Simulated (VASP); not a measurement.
# TiNb (Cmmm) in VASP: relaxation of volume and atoms at fixed shape with PBEsol

Aim: the relaxation of volume and atoms at fixed shape of TiNb with PBEsol.

All numbers are computed with VASP 6.6.1; they aren't measurements. Logs are shortened: lines on timing, memory, paths and dates and some standing lists are left out, and cuts for length are marked.

## (1) The cell of the first run

Symmetry: Cmmm, No. 65, orthorhombic system. The conventional cell has a = 3.282 Å, b = 4.636 Å, c = 4.646 Å, α = 90.00°, β = 90.00°, γ = 90.00°. Within 3.7 Å of Ti (site symmetry mmm) lie 6 Ti at 2.84 to 3.28 Å and 8 Nb at 2.84 to 3.28 Å. Within 3.7 Å of Nb (site symmetry mmm) lie 6 Nb at 2.84 to 3.28 Å and 8 Ti at 2.84 to 3.28 Å.

## (2) Relaxation of volume and atoms at fixed shape, PBEsol

INCAR

```
SYSTEM = TiNb
ALGO = Normal
EDIFF = 1E-7
EDIFFG = -0.01
ENCUT = 500
GGA = PS
GGA_COMPAT = .FALSE.
IBRION = 2
ISIF = 8
ISMEAR = 0
LASPH = .TRUE.
LCHARG = .FALSE.
LREAL = .FALSE.
LWAVE = .FALSE.
NELM = 120
NELMIN = 4
NSW = 50
PREC = Accurate
SIGMA = 0.1
```

KPOINTS

```
k-points
0
G
  8 8 5
  0 0 0
```

POSCAR

```
TiNb
1.0
    1.6410044300     -2.3180454500      0.0000000000
    1.6410044300      2.3180454500      0.0000000000
    0.0000000000      0.0000000000      4.6459459700
Ti Nb
1 1
Direct
    0.5000000000      0.5000000000      0.5000000000
    0.0000000000      0.0000000000      0.0000000000
```

Potentials or basis: VASP PAW PBE potentials, release 64 (Ti_sv, Nb_sv).

Launch:

```bash
> cat potpaw_PBE.64/Ti_sv/POTCAR potpaw_PBE.64/Nb_sv/POTCAR > POTCAR
> mpirun -np 1 vasp_std > vasp.out
```

OUTCAR:

```text
SYSTEM = TiNb
   EDIFF = 1E-7
   EDIFFG = -0.01
   ENCUT = 500
   GGA = PS
   IBRION = 2
   ISIF = 8
   ISMEAR = 0
   LASPH = .TRUE.
   LREAL = .FALSE.
   NELM = 120
   NELMIN = 4
   NSW = 50
   PREC = Accurate

 ion  position               nearest neighbor table
   1  0.500  0.500  0.500-   2 2.84   2 2.84   2 2.84   2 2.84
   2  0.000  0.000  0.000-   1 2.84   1 2.84   1 2.84   1 2.84

  LATTYP: Found a base centered orthorhombic cell.
 ALAT       =     3.2820088600
 B/A-ratio  =     1.4125772043
 C/A-ratio  =     1.4155799598

  Lattice vectors:

 A1 = (   1.6410044300,  -2.3180454500,   0.0000000000)
 A2 = (   1.6410044300,   2.3180454500,   0.0000000000)
 A3 = (   0.0000000000,   0.0000000000,   4.6459459700)

Analysis of symmetry for initial positions (statically):
=====================================================================
 Subroutine PRICEL returns:
 Original cell was already a primitive cell.

 Routine SETGRP: Setting up the symmetry group for a
 base centered orthorhombic supercell.

 Subroutine GETGRP returns: Found  8 space group operations
 (whereof  8 operations were pure point group operations)
 out of a pool of  8 trial point group operations.

The static configuration has the point symmetry D_2h.

Analysis of symmetry for dynamics (positions and initial velocities):
=====================================================================
 Subroutine PRICEL returns:
 Original cell was already a primitive cell.

 Routine SETGRP: Setting up the symmetry group for a
 base centered orthorhombic supercell.

 Subroutine GETGRP returns: Found  8 space group operations
 (whereof  8 operations were pure point group operations)
 out of a pool of  8 trial point group operations.

The dynamic configuration has the point symmetry D_2h.

 Subroutine INISYM returns: Found  8 space group operations
 (whereof  8 operations are pure point group operations),
 and found     1 'primitive' translations

----------------------------------------------------------------------------------------

                                     Primitive cell

  volume of cell :      35.3456

  direct lattice vectors                    reciprocal lattice vectors
     1.641004430 -2.318045450  0.000000000     0.304691438 -0.215698963  0.000000000
     1.641004430  2.318045450  0.000000000     0.304691438  0.215698963  0.000000000
     0.000000000  0.000000000  4.645945970     0.000000000  0.000000000  0.215241418

  length of vectors
     2.840110957  2.840110957  4.645945970     0.373313428  0.373313428  0.215241418

  position of ions in fractional coordinates (direct lattice)
     0.500000000  0.500000000  0.500000000
     0.000000000  0.000000000  0.000000000

  ion indices of the primitive-cell ions
   primitive index   ion index
                 1           1
                 2           2

----------------------------------------------------------------------------------------

 KPOINTS: k-points

Automatic generation of k-mesh.
 Grid dimensions read from file:
 generate k-points for:    8    8    5

 Generating k-lattice:

  Cartesian coordinates                     Fractional coordinates (reciprocal lattice)
     0.038086430 -0.026962370  0.000000000     0.125000000  0.000000000  0.000000000
     0.038086430  0.026962370  0.000000000     0.000000000  0.125000000  0.000000000
     0.000000000  0.000000000  0.043048284     0.000000000  0.000000000  0.200000000

  Length of vectors
     0.046664178  0.046664178  0.043048284

  Shift w.r.t. Gamma in fractional coordinates (k-lattice)
     0.000000000  0.000000000  0.000000000

 Subroutine IBZKPT returns following result:
 ===========================================

 Found     63 irreducible k-points:

 Following reciprocal coordinates:
            Coordinates               Weight
  0.000000  0.000000  0.000000      1.000000
  0.125000  0.000000  0.000000      4.000000
  0.250000  0.000000  0.000000      4.000000
  0.375000  0.000000  0.000000      4.000000
  0.500000  0.000000  0.000000      2.000000
  0.125000  0.125000  0.000000      2.000000
[... 16 lines left out ...]
  0.125000  0.000000  0.200000      8.000000
  0.250000  0.000000  0.200000      8.000000
 [... further k-points ...]
   k-points           NKPTS =     63   k-points in BZ     NKDIM =     63   number of bands    NBANDS=     16
   number of dos      NEDOS =    301   number of ions     NIONS =      2
   total plane-waves  NPLWV =  20736
   dimension x,y,z NGX =    24 NGY =   24 NGZ =   36
   dimension x,y,z NGXF=    48 NGYF=   48 NGZF=   72
   ions per type =               1   1
   NGX,Y,Z   is equivalent  to a cutoff of  14.05, 14.05, 12.88 a.u.
   NGXF,Y,Z  is equivalent  to a cutoff of  28.10, 28.10, 25.76 a.u.
 SYSTEM =  TiNb
   PREC   = accura    normal or accurate (medium, high low for compatibility)
   ISTART =      0    job   : 0-new  1-cont  2-samecut
   ICHARG =      2    charge: 1-file 2-atom 10-const
   ISPIN  =      1    spin polarized calculation?
   LNONCOLLINEAR =      F non collinear calculations
   LSORBIT =      F    spin-orbit coupling
   LASPH  =      T    aspherical Exc in radial PAW
   ENCUT  =  500.0 eV  36.75 Ry    6.06 a.u.   5.18  5.18  8.47*2*pi/ulx,y,z
   NELM   =    120;   NELMIN=  4; NELMDL= -5     # of ELM steps
   EDIFF  = 0.1E-06   stopping-criterion for ELM
   LREAL  =      F    real-space projection
   EDIFFG = -.1E-01   stopping-criterion for IOM
   NSW    =     50    number of steps for IOM
   IBRION =      2    ionic relax: 0-MD 1-quasi-New 2-CG
   NFREE  =      1    steps in history (QN), initial steepest desc. (CG)
   ISIF   =      8    stress and relaxation
   ISYM   =      2    0-nonsym 1-usesym 2-fastsym
   POTIM  = 0.5000    time-step for ionic-motion
   TEBEG  =    0.0;   TEEND  =   0.0 temperature during run
   PSTRESS=    0.0 pullay stress
   NELECT =      25.0000    total number of electrons
   NUPDOWN=      -1.0000    fix difference up-down
   EMIN   =  10.00;   EMAX   =-10.00  energy-range for DOS
   EFERMI =   0.00;   METHOD = LEGACY
   ISMEAR =     0;   SIGMA  =   0.10  broadening in eV -4-tet -1-fermi 0-gaus
   EFERMI_NEDOS =   21; number of points for ismear=-14 and -15
   IALGO  =     38    algorithm
   IMIX   =      4    mixing-type and parameters
     AMIX     =   0.40;   BMIX     =  1.00
     AMIX_MAG =   1.60;   BMIX_MAG =  1.00
  volume/ion in A,a.u.               =      17.67       119.26
  Fermi-wavevector in a.u.,A,eV,Ry     =   1.458622  2.756397 28.947474  2.127579
  Thomas-Fermi vector in A             =   2.575285
   LORBIT       =      0    0 simple, 1 ext, 2 COOP (PROOUT), +10 PAW based schemes
   GGA     = PS    functional components
   LHFCALC =     F    Hartree Fock is set to
   AEXX    =    0.0000 exact exchange contribution
   IVDW    =     0    specifies the selected vdW correction
   LEPSILON=     F    determine dielectric tensor
   LRPA    =     F    only Hartree local field effects (RPA)
 conjugate gradient relaxation of ions
 non-spin polarized calculation
 Gauss-broadening in eV      SIGMA  =   0.10
  energy-cutoff  :      500.00
  volume of cell :       35.35
 maximum number of plane-waves:       912
 NGX is ok and might be reduce to    24
   NGX = 11   NGY = 11   NGZ = 17

--------------------------------------- Ionic step        1  -------------------------------------------

 number of electron      25.0000000 magnetization

 Free energy of the ion-electron system (eV)
  ---------------------------------------------------
  ext. energy  EPLUGINS =         0.00000000
  ---------------------------------------------------
  free energy    TOTEN  =       -19.21321407 eV

  energy without entropy =      -19.19740437  energy(sigma->0) =      -19.20530922

 E-fermi :   9.5411     XC(G=0): -12.1490

 val. band max:        9.5305698560   @ k =   0.2500   0.1250   0.2000
 cond. band min:       9.5457346684   @ k =   0.3750   0.2500   0.4000
 fundamental gap:      0.0151648123
 Fermi energy:         9.5410706179

 k-point     1 :       0.0000    0.0000    0.0000
  band No.  band energies     occupation
      1     -46.7403      2.00000
      2     -44.5757      2.00000
      3     -23.1632      2.00000
      4     -22.8890      2.00000
      5     -22.7871      2.00000
      6     -20.6376      2.00000
[... 8 lines left out ...]
     15      11.2228      0.00000
     16      12.2318      0.00000
[... 495 lines left out ...]
 POSITION                                       TOTAL-FORCE (eV/Angst)
 -----------------------------------------------------------------------------------
      1.58658      0.00000      2.24593         0.000000      0.000000      0.000000
      3.17315      0.00000      0.00000        -0.000000     -0.000000      0.000000
 -----------------------------------------------------------------------------------
    total drift:                               -0.000000     -0.000000     -0.000000

  FREE ENERGIE OF THE ION-ELECTRON SYSTEM (eV)
  ---------------------------------------------------
  free  energy   TOTEN  =       -19.1916049465 eV

  energy  without entropy=      -19.1767883892  energy(sigma->0) =      -19.18419667

--------------------------------------- Ionic step        3  -------------------------------------------

 number of electron      25.0000000 magnetization

 Free energy of the ion-electron system (eV)
  ---------------------------------------------------
  ext. energy  EPLUGINS =         0.00000000
  ---------------------------------------------------
  free energy    TOTEN  =       -19.24433394 eV

  energy without entropy =      -19.22924914  energy(sigma->0) =      -19.23679154

 E-fermi :  10.0754     XC(G=0): -12.3715

 val. band max:       10.0622939962   @ k =   0.3750   0.0000   0.0000
 cond. band min:      10.0788241058   @ k =   0.3750   0.3750   0.4000
 fundamental gap:      0.0165301095
 Fermi energy:        10.0754297406

 k-point     1 :       0.0000    0.0000    0.0000
  band No.  band energies     occupation
      1     -46.1043      2.00000
      2     -43.9581      2.00000
      3     -22.5681      2.00000
      4     -22.2295      2.00000
      5     -22.1070      2.00000
      6     -20.0078      2.00000
[... 8 lines left out ...]
     15      11.9521      0.00000
     16      12.9080      0.00000
[... 459 lines left out ...]
 POSITION                                       TOTAL-FORCE (eV/Angst)
 -----------------------------------------------------------------------------------
      1.61707      0.00000      2.28910        -0.000000      0.000000      0.000000
      0.00000      0.00000      0.00000         0.000000      0.000000      0.000000
 -----------------------------------------------------------------------------------
    total drift:                                0.000000      0.000000     -0.000000

  FREE ENERGIE OF THE ION-ELECTRON SYSTEM (eV)
  ---------------------------------------------------
  free  energy   TOTEN  =       -19.2443339366 eV

  energy  without entropy=      -19.2292491421  energy(sigma->0) =      -19.23679154

 reached required accuracy - stopping structural energy minimisation
```

Run time: 1.7 min. Hardware: 1 thread of Intel Xeon (Emerald Rapids), shared host; peak memory 0.18 GiB.

Results:

```yaml
Free_energy: -19.2443 eV
Relaxed_volume: 16.91 Å³/atom
Relaxed_cell: a = 2.799 Å, b = 2.799 Å, c = 4.578 Å, α = 90.00°, β = 90.00°, γ = 109.41°
Space_group_after_relaxing_to_0.1_Å: Cmmm (No. 65)
Energy_gained_by_relaxing: 15.6 meV/atom
Ionic_steps: 3
Pressure_after_relaxing: -0.1 GPa
Band_gap_on_the_k_mesh: zero (an odd number of electrons rules out a gap without spin polarisation)
```

Step by step:
```csv
step,energy change (eV),largest force (eV/Å),pressure (GPa),volume (Å³)
1,0.0000,0.0000,-6.23,35.35
2,0.0216,0.0000,9.49,31.94
3,-0.0311,0.0000,-0.08,33.82
```

Final structure:
```
Ti Nb
1.0
     1.61707   -2.28424    0.00000
     1.61707    2.28424    0.00000
     0.00000    0.00000    4.57820
Ti Nb
1 1
Direct
  0.50000 0.50000 0.50000
  0.00000 0.00000 0.00000
```

Levels at points of the mesh, in eV from the Fermi level:
| k point | band 10 | band 11 | band 12 | band 13 | band 14 | band 15 |
| --- | --- | --- | --- | --- | --- | --- |
| (0.00, 0.00, 0.00) | -3.31 | -1.24 | 0.75 | 0.75 | 0.78 | 1.88 |
| (0.50, 0.00, 0.00) | -1.70 | -1.57 | -0.78 | -0.45 | 0.27 | 2.57 |
| (0.50, 0.50, 0.00) | -3.15 | -2.72 | -1.08 | 1.83 | 3.06 | 3.59 |

Caveat: the PAW data sets were made with another functional, which shifts forces and pressure a little.
